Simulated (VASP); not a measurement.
# LiMg2 (P1) in VASP: further runs

The runs below take LiMg2 through single point, with r2SCAN+D3(BJ).

All numbers are computed with VASP 6.6.1; they aren't measurements. Logs are shortened: lines on timing, memory, paths and dates and some standing lists are left out, and cuts for length are marked.

## (1) The cell of the first run

The typed cell holds 24 atoms: a = 6.503 Å, b = 5.632 Å, c = 15.722 Å, α = 90.00°, β = 90.00°, γ = 90.00°.

## (2) Single point, r2SCAN+D3(BJ)

Input file POSCAR:

```
LiMg2
1.0
   -3.2516270000     -5.6319820000      0.0000000000
    4.8774400000     -2.8159910000      0.0000000000
    0.0000000000      0.0000000000     15.7215200000
Li Mg
8 16
Direct
    0.4485132618      0.3738227086      0.5894595434
    0.4953909551      0.6912902271      0.4091461894
    0.2552736642      0.9150609211      0.5620703342
    0.2099838573      0.2382375140      0.4224973158
   -0.0442837187      0.3497543516      0.5742892545
   -0.0228879543      0.7064314292      0.3990835492
    0.6779667070      0.8247553737      0.5709180792
    0.6953223600      0.1522579385      0.4284827421
    0.5093213793      0.3441811993      0.9035449499
    0.5121923865      0.6739516208      0.7443809504
    0.5194875431      0.3258020030      0.2618321893
    0.5030505831      0.6690462330      0.0877777721
    0.2506298899      0.8318410717      0.9010642737
    0.2543178697      0.1484686335      0.7570260382
    0.2721848251      0.8752016481      0.2688925753
    0.2742278409      0.1697994546      0.0869445194
   -0.0100277134      0.3465124361      0.9141228075
    0.0107517722      0.6958282937      0.7524208855
   -0.0088440054      0.3323552096      0.2495687440
    0.0094309255      0.6817440813      0.0871735049
    0.7374934915      0.8306311813      0.9191668490
    0.7298409439      0.1793503393      0.7403991472
    0.7619018838      0.8091582340      0.2504910467
    0.7672663501      0.1505224011      0.0880512826
```

Input file INCAR.step1:

```
SYSTEM = LiMg2
  PREC = Accurate
  ENCUT = 520
  ISMEAR = -1
  SIGMA = 0.16
  LREAL = Auto
  LASPH = .TRUE.
  NELM = 100
  NBANDS = 46
  GGA = PE
  ALGO = Normal
  EDIFF = 1E-4
  LWAVE = .TRUE.
  LCHARG = .FALSE.
```

Input file INCAR.step2:

```
SYSTEM = LiMg2
  PREC = Accurate
  ENCUT = 520
  EDIFF = 1E-6
  ISMEAR = -1
  SIGMA = 0.16
  LREAL = Auto
  LASPH = .TRUE.
  NELM = 100
  ALGO = Normal
  ISIF = 2
  LWAVE = .FALSE.
  LCHARG = .FALSE.
  METAGGA = R2SCAN
  LMIXTAU = .TRUE.
  IVDW = 12
  VDW_S6 = 1.0
  VDW_S8 = 0.78981345
  VDW_A1 = 0.49484001
  VDW_A2 = 5.73083694
  NBANDS = 46
  ISTART = 1
```

Input file KPOINTS:

```
Automatic mesh
0
G
  2 2 1
  0 0 0
```

Potentials or basis: VASP PAW PBE potentials, release 64 (Li_sv, Mg).

The run is started by

```sh
> cat potpaw_PBE.64/Li_sv/POTCAR potpaw_PBE.64/Mg/POTCAR > POTCAR
> cp INCAR.step1 INCAR
> mpirun -np 1 vasp_std > vasp.out
> cp INCAR.step2 INCAR
> mpirun -np 1 vasp_std > vasp.out
```

OUTCAR:

```text
SYSTEM = LiMg2
   PREC = Accurate
   ENCUT = 520
   EDIFF = 1E-6
   ISMEAR = -1
   LREAL = Auto
   LASPH = .TRUE.
   NELM = 100
   ISIF = 2
   METAGGA = R2SCAN
   IVDW = 12
   ISTART = 1
 IVDW          = 12

 ion  position               nearest neighbor table
   1  0.449  0.374  0.589-  10 2.99
   2  0.495  0.691  0.409-  15 2.84  11 3.10  23 3.11
   3  0.255  0.915  0.562-
   4  0.210  0.238  0.422-  19 3.11
   5  0.956  0.350  0.574-
   6  0.977  0.706  0.399-  23 2.78  15 2.96
   7  0.678  0.825  0.571-  10 3.05
   8  0.695  0.152  0.428-  11 3.02
   9  0.509  0.344  0.904-  14 3.04  22 3.08  10 3.12  21 3.13  17 3.13  13 3.22  21 3.26  13 3.34
                            17 3.38  16 3.41  12 3.43  24 3.52
  10  0.512  0.674  0.744-   1 2.99   7 3.05   9 3.12  13 3.12  22 3.13  14 3.16  22 3.18  21 3.24
                            18 3.25  18 3.27  14 3.41
  11  0.519  0.326  0.262-  15 3.01   8 3.02  19 3.07   2 3.10  23 3.15  16 3.30  23 3.31  24 3.32
                            12 3.35  19 3.44  15 3.49
  12  0.503  0.669  0.088-  23 3.16  16 3.18  16 3.19  21 3.19  24 3.21  20 3.21  20 3.29  11 3.35
                            24 3.39  15 3.42   9 3.43  13 3.49
  13  0.251  0.832  0.901-  14 2.88  18 2.91  10 3.12  21 3.18   9 3.22  17 3.22   9 3.34  21 3.35
                            17 3.36  20 3.43  12 3.49  16 3.49
  14  0.254  0.148  0.757-  13 2.88  18 3.00   9 3.04  22 3.11  10 3.16  17 3.21  10 3.41  22 3.43
                            18 3.47
  15  0.272  0.875  0.269-   2 2.84   6 2.96  11 3.01  19 3.17  23 3.22  16 3.31  23 3.35  12 3.42
                            11 3.49  20 3.50  19 3.57
  16  0.274  0.170  0.087-  12 3.18  12 3.19  24 3.21  20 3.24  19 3.28  11 3.30  24 3.30  15 3.31
                            20 3.36   9 3.41  17 3.43  13 3.49
  17  0.990  0.347  0.914-   9 3.13  21 3.18  14 3.21  18 3.22  13 3.22  24 3.29  20 3.31  21 3.34
                            22 3.35  13 3.36   9 3.38  16 3.43
  18  0.011  0.696  0.752-  13 2.91  14 3.00  17 3.22  10 3.25  21 3.26  10 3.27  22 3.28  22 3.44
                            14 3.47
  19  0.991  0.332  0.250-  23 3.07  11 3.07  24 3.10   4 3.11  15 3.17  20 3.23  16 3.28  23 3.30
                            11 3.44  15 3.57
  20  0.009  0.682  0.087-  24 3.07  23 3.11  12 3.21  19 3.23  16 3.24  21 3.29  12 3.29  17 3.31
                            16 3.36  24 3.38  13 3.43  15 3.50
  21  0.737  0.831  0.919-   9 3.13  13 3.18  17 3.18  12 3.19  24 3.21  10 3.24  18 3.26   9 3.26
                            20 3.29  17 3.34  13 3.35  22 3.43
  22  0.730  0.179  0.740-   9 3.08  14 3.11  10 3.13  10 3.18  18 3.28  17 3.35  14 3.43  21 3.43
                            18 3.44
  23  0.762  0.809  0.250-   6 2.78  19 3.07   2 3.11  20 3.11  11 3.15  12 3.16  24 3.20  15 3.22
                            19 3.30  11 3.31  15 3.35
  24  0.767  0.151  0.088-  20 3.07  19 3.10  23 3.20  16 3.21  12 3.21  21 3.21  17 3.29  16 3.30
                            11 3.32  20 3.38  12 3.39   9 3.52

[... 172 lines left out ...]
   NUPDOWN=      -1.0000    fix difference up-down
   EMIN   =  10.00;   EMAX   =-10.00  energy-range for DOS
   EFERMI =   0.00;   METHOD = LEGACY
   ISMEAR =    -1;   SIGMA  =   0.16  broadening in eV -4-tet -1-fermi 0-gaus
   EFERMI_NEDOS =   21; number of points for ismear=-14 and -15
   IALGO  =     38    algorithm
   IMIX   =      4    mixing-type and parameters
     AMIX     =   0.40;   BMIX     =  1.00
     AMIX_MAG =   1.60;   BMIX_MAG =  1.00
  volume/ion in A,a.u.               =      23.99       161.91
  Fermi-wavevector in a.u.,A,eV,Ry     =   0.752850  1.422681  7.711561  0.566784
  Thomas-Fermi vector in A             =   1.850156
   LORBIT       =      0    0 simple, 1 ext, 2 COOP (PROOUT), +10 PAW based schemes
   METAGGA = R2SCAN    functional components
   LHFCALC =     F    Hartree Fock is set to
   AEXX    =    0.0000 exact exchange contribution
   IVDW    =    12    specifies the selected vdW correction
   LEPSILON=     F    determine dielectric tensor
   LRPA    =     F    only Hartree local field effects (RPA)
 non-spin polarized calculation
  energy-cutoff  :      520.00
  volume of cell :      575.82
 maximum number of plane-waves:     15552
   NGX = 25   NGY = 21   NGZ = 59

 number of electron      55.9999996 magnetization

 Free energy of the ion-electron system (eV)
  ---------------------------------------------------
  ext. energy  EPLUGINS =         0.00000000
  ---------------------------------------------------
  free energy    TOTEN  =       -84.90530768 eV

  energy without entropy =      -84.09441628  energy(sigma->0) =      -84.49986198

 E-fermi :   1.5773     XC(G=0):  -8.2894

 val. band max:        1.5322220654   @ k =   0.0000   0.0000   0.0000
 cond. band min:       1.5890492015   @ k =   0.0000   0.5000   0.0000
 fundamental gap:      0.0568271361
 Fermi energy:         1.5773048766

 k-point     1 :       0.0000    0.0000    0.0000
  band No.  band energies     occupation
      1     -47.0310      2.00000
      2     -47.0150      2.00000
      3     -46.8859      2.00000
      4     -46.8409      2.00000
      5     -46.7839      2.00000
      6     -46.7540      2.00000
[... 161 lines left out ...]
     39       4.6092      0.00000
     40       4.7214      0.00000
 [bands above 40 left out]

------------------------ aborting loop because EDIFF is reached ----------------------------------------

 Edisp (eV)   -2.52760

 E8    (eV) :    -0.8567

  FORCE on cell =-STRESS in cart. coord.  units (eV):
  Direction    XX          YY          ZZ          XY          YZ          ZX
  --------------------------------------------------------------------------------------
  -------------------------------------------------------------------------------------
  Total      -3.70946    -7.53970   -16.51644    -4.65119    -0.48040    -0.62609
  in kB     -10.32132   -20.97867   -45.95582   -12.94160    -1.33667    -1.74204
  external pressure =      -25.75 kB  Pullay stress =        0.00 kB

 VOLUME and BASIS-vectors are now :
 -----------------------------------------------------------------------------
  energy-cutoff  :      520.00
  volume of cell :      575.82
      direct lattice vectors                 reciprocal lattice vectors
    -3.251627000 -5.631982000  0.000000000    -0.076884593 -0.133168036  0.000000000
     4.877440000 -2.815991000  0.000000000     0.153769186 -0.088778700  0.000000000
     0.000000000  0.000000000 15.721520000     0.000000000  0.000000000  0.063607081

 POSITION                                       TOTAL-FORCE (eV/Angst)
 -----------------------------------------------------------------------------------
      0.36490     -3.57870      9.26720        -0.035262      0.009642      0.017682
      1.76090     -4.73670      6.43240        -0.176285      0.099022      0.060262
      3.63310     -4.01450      8.83660        -0.156677      0.477502      0.308714
      0.47920     -1.85350      6.64230        -0.098290     -0.020095     -0.318164
     -1.40173     -6.36748      9.02870         0.115527     -0.064541      0.297422
      0.26837     -7.49238      6.27420        -0.130657     -0.055244      0.352558
[... 16 lines left out ...]
      1.46920     -6.56960      3.93810         0.430898     -0.065113     -0.233326
     -1.76070     -4.74510      1.38430         0.335679     -0.049435     -0.062979
 -----------------------------------------------------------------------------------
    total drift:                               -0.004550      0.035464      0.010872

  FREE ENERGIE OF THE ION-ELECTRON SYSTEM (eV)
  ---------------------------------------------------
  free  energy   TOTEN  =       -87.4329118651 eV

  energy  without entropy=      -86.6220204602  energy(sigma->0) =      -87.02746616
```

OUTCAR.step1:

```text
SYSTEM = LiMg2
   PREC = Accurate
   ENCUT = 520
   ISMEAR = -1
   LREAL = Auto
   LASPH = .TRUE.
[... 459 lines left out ...]
      0.26837     -7.49238      6.27420        -0.116435     -0.033892      0.355340
[... 16 lines left out ...]
      1.46920     -6.56960      3.93810         0.390079     -0.053473     -0.163854
     -1.76070     -4.74510      1.38430         0.310707     -0.048971     -0.058104
 -----------------------------------------------------------------------------------
    total drift:                               -0.002663     -0.002923      0.002360

  FREE ENERGIE OF THE ION-ELECTRON SYSTEM (eV)
  ---------------------------------------------------
  free  energy   TOTEN  =       -39.0871445700 eV

  energy  without entropy=      -38.2267581025  energy(sigma->0) =      -38.65695134
```

OSZICAR.step1:

```text
N       E                     dE             d eps       ncg     rms          rms(c)
DAV:   1     0.204255550423E+03    0.20426E+03   -0.19580E+04   408   0.101E+03
DAV:   2     0.346191371369E+01   -0.20079E+03   -0.18453E+03   416   0.213E+02
DAV:   3    -0.310540639636E+02   -0.34516E+02   -0.33705E+02   578   0.556E+01
DAV:   4    -0.396391287421E+02   -0.85851E+01   -0.84424E+01   680   0.328E+01
DAV:   5    -0.411971832992E+02   -0.15581E+01   -0.15577E+01   544   0.914E+00    0.409E+00
DAV:   6    -0.412149416584E+02   -0.17758E-01   -0.12595E+01   474   0.110E+01    0.372E+00
DAV:   7    -0.390837728446E+02    0.21312E+01   -0.51739E+00   448   0.515E+00    0.168E+00
DAV:   8    -0.390963059613E+02   -0.12533E-01   -0.75425E-01   472   0.199E+00    0.664E-01
DAV:   9    -0.390924399567E+02    0.38660E-02   -0.16140E-01   540   0.104E+00    0.298E-01
DAV:  10    -0.390879912785E+02    0.44487E-02   -0.15910E-02   426   0.402E-01    0.197E-01
DAV:  11    -0.390877536329E+02    0.23765E-03   -0.47035E-03   408   0.219E-01    0.107E-01
DAV:  12    -0.390872133263E+02    0.54031E-03   -0.20241E-03   402   0.145E-01    0.234E-02
DAV:  13    -0.390871445700E+02    0.68756E-04   -0.44198E-04   392   0.673E-02
   1 F= -.39087145E+02 E0= -.38656951E+02  d E =-.860386E+00
```

It took 8.7 min on 1 thread of Intel Xeon Platinum 8488C (Sapphire Rapids), shared host; peak memory 0.62 GiB.

What came out:

| Item | Value |
| --- | --- |
| Free energy | -87.4329 eV |
| Largest force | 0.848 eV/Å |
| Band gap on the k mesh | zero (bands 28 and 29 overlap by 0.16 eV) |
| Dispersion energy per atom | -0.105 eV |

Forces on the atoms (eV/Å):
```
Li  -0.035  0.010  0.018
Li  -0.176  0.099  0.060
Li  -0.157  0.478  0.309
Li  -0.098 -0.020 -0.318
Li   0.116 -0.065  0.297
Li  -0.131 -0.055  0.353
Li  -0.151 -0.529  0.371
Li   0.113 -0.194 -0.328
Mg   0.017  0.210  0.416
Mg   0.037  0.105  0.154
Mg   0.347  0.074 -0.407
Mg  -0.142  0.061  0.058
Mg  -0.019 -0.015  0.847
Mg   0.605 -0.136 -0.448
Mg  -0.203  0.381 -0.629
Mg   0.099  0.143 -0.040
Mg  -0.227 -0.074  0.007
Mg  -0.233  0.473 -0.337
Mg  -0.159 -0.293 -0.024
Mg  -0.258  0.020 -0.031
Mg   0.115 -0.314 -0.196
Mg  -0.225 -0.245  0.163
Mg   0.431 -0.065 -0.233
Mg   0.336 -0.049 -0.063
```

Levels at points of the mesh, in eV from the Fermi level:
| k point | band 26 | band 27 | band 28 | band 29 | band 30 | band 31 |
| --- | --- | --- | --- | --- | --- | --- |
| (0.00, 0.00, 0.00) | -0.14 | -0.10 | -0.05 | 0.10 | 0.24 | 0.28 |
| (0.50, 0.00, 0.00) | -0.21 | -0.19 | 0.05 | 0.28 | 0.50 | 0.62 |
| (0.00, 0.50, 0.00) | -1.07 | -0.51 | -0.45 | -0.11 | 0.01 | 0.18 |
| (0.50, 0.50, 0.00) | -1.13 | -1.02 | -0.93 | 0.87 | 1.02 | 1.20 |

Caveat: the k points lie up to 0.56 Å⁻¹ apart; the cutoff is under 1.25 times the usual one of these potentials, so pressure, stress and relaxed cells hold a basis-set (Pulay) error; the PAW data sets were made with another functional, which shifts forces and pressure a little.

## (3) Single point, r2SCAN+D3(BJ)

Input file POSCAR:

```
LiMg2
1.0
   -3.2516270000     -5.6319820000      0.0000000000
    4.8774400000     -2.8159910000      0.0000000000
    0.0000000000      0.0000000000     15.7215200000
Li Mg
8 16
Direct
    0.3829746541      0.3798285014      0.5967171113
    0.4920209578      0.6625542561      0.4214986846
    0.1979178266      0.8744453953      0.5940964996
    0.2105318462      0.2553944355      0.4060485246
   -0.0882291362      0.4015655259      0.5993059195
   -0.0109494778      0.7680661130      0.4449378940
    0.6681654381      0.8647414994      0.6048651784
    0.7763154018      0.2699957603      0.4427816140
    0.5290389826      0.3461523750      0.9312458337
    0.5073527877      0.6761378967      0.7438911759
    0.4813575397      0.3424737511      0.2713032837
    0.4706187306      0.7205576227      0.0877205258
    0.1748279474      0.8685653282      0.9160564627
    0.2416503823      0.1977383438      0.7320857016
    0.2322502866      0.8098287837      0.2630916095
    0.2754124036      0.2024091342      0.1062301864
    0.0216451071      0.3553261167      0.9119092810
    0.0004102063      0.6632442097      0.7447816751
   -0.0229524056      0.3368503433      0.2439967637
    0.0253535958      0.6632865677      0.0919949216
    0.7626833071      0.8102942597      0.9160119378
    0.7600052426      0.1396539100      0.7309216921
    0.7699230035      0.8484783875      0.2425274401
    0.8026535941      0.1412893030      0.0739686748
```

Input file INCAR.step1:

```
ALGO     = Normal         # electronic algorithm
EDIFF    = 1E-4           # SCF threshold, eV
ENCUT    = 520            # plane-wave cutoff, eV
GGA      = PE             # functional
ISMEAR   = -1             # smearing method
LASPH    = T              # aspherical terms in the spheres
LCHARG   = F              # write CHGCAR
LREAL    = Auto         
LWAVE    = T              # write WAVECAR
NBANDS   = 46             # bands
NELM     = 80             # most SCF steps
PREC     = Accurate       # precision mode
SIGMA    = 0.16           # smearing width, eV
```

Input file INCAR.step2:

```
ALGO     = Normal         # electronic algorithm
EDIFF    = 1E-7           # SCF threshold, eV
ENCUT    = 520            # plane-wave cutoff, eV
ISIF     = 2              # what is computed and relaxed
ISMEAR   = -1             # smearing method
ISTART   = 1            
IVDW     = 12             # dispersion correction
LASPH    = T              # aspherical terms in the spheres
LCHARG   = F              # write CHGCAR
LMIXTAU  = T            
LREAL    = Auto         
LWAVE    = F              # write WAVECAR
METAGGA  = R2SCAN         # meta-GGA
NBANDS   = 46             # bands
NELM     = 80             # most SCF steps
PREC     = Accurate       # precision mode
SIGMA    = 0.16           # smearing width, eV
VDW_A1   = 0.49484001   
VDW_A2   = 5.73083694   
VDW_S6   = 1.0          
VDW_S8   = 0.78981345
```

Input file KPOINTS:

```
k-points
0
Gamma
  2 2 1
```

Potentials or basis: VASP PAW PBE potentials, release 64 (Li_sv, Mg).

The run is started by

```sh
> cat potpaw_PBE.64/Li_sv/POTCAR potpaw_PBE.64/Mg/POTCAR > POTCAR
> cp INCAR.step1 INCAR
> mpirun -np 1 vasp_std > vasp.out
> cp INCAR.step2 INCAR
> mpirun -np 1 vasp_std > vasp.out
```

Run time: 14 min. Hardware: 1 thread of Intel Xeon Platinum 8488C (Sapphire Rapids), shared host; peak memory 0.63 GiB.

Results (log left out):

| Property | Result |
| --- | --- |
| Free energy | -86.0955 eV |
| Largest force | 1.491 eV/Å |
| Band gap on the k mesh | zero (bands 28 and 29 overlap by 0.39 eV) |
| Dispersion energy per atom | -0.105 eV |

Forces on the atoms (eV/Å):
```
Li  -0.075 -0.451 -0.658
Li   0.370 -0.281  0.061
Li   0.021  0.006  0.001
Li  -0.155  0.022  0.251
Li  -0.100 -0.125 -0.239
Li  -0.091  0.102 -0.439
Li  -0.152 -0.067 -0.908
Li  -0.097  0.461 -0.384
Mg  -0.005  0.462 -0.372
Mg  -0.048  0.397  0.722
Mg  -0.299 -0.324 -0.469
Mg  -0.612 -0.452 -0.060
Mg  -0.700 -1.317  0.034
Mg  -0.396  0.251  1.183
Mg   0.167 -0.363 -0.088
Mg  -0.217  0.072 -0.405
Mg   0.090  0.088 -0.021
Mg   0.135 -0.046  0.325
Mg   0.055 -0.001  0.316
Mg   0.239  0.456 -0.306
Mg   0.761  0.689 -0.088
Mg   0.490 -0.126  1.120
Mg   0.221  0.462  0.282
Mg   0.398  0.083  0.142
```

Levels at points of the mesh, in eV from the Fermi level:
```tsv
k point	band 25	band 26	band 27	band 28	band 29	band 30	band 31	band 32
(0.00, 0.00, 0.00)	-0.69	-0.20	-0.10	-0.05	0.14	0.24	0.44	0.82
(0.50, 0.00, 0.00)	-0.24	-0.19	-0.03	0.09	0.18	0.37	0.57	0.75
(0.00, 0.50, 0.00)	-1.08	-1.03	-0.57	-0.51	-0.30	-0.04	0.15	0.38
(0.50, 0.50, 0.00)	-1.17	-1.08	-0.94	-0.77	0.84	1.00	1.14	1.44
```

Caveat: the k points lie up to 0.56 Å⁻¹ apart; the cutoff is under 1.25 times the usual one of these potentials, so pressure, stress and relaxed cells hold a basis-set (Pulay) error; the PAW data sets were made with another functional, which shifts forces and pressure a little.

[end of part 1 of 2]
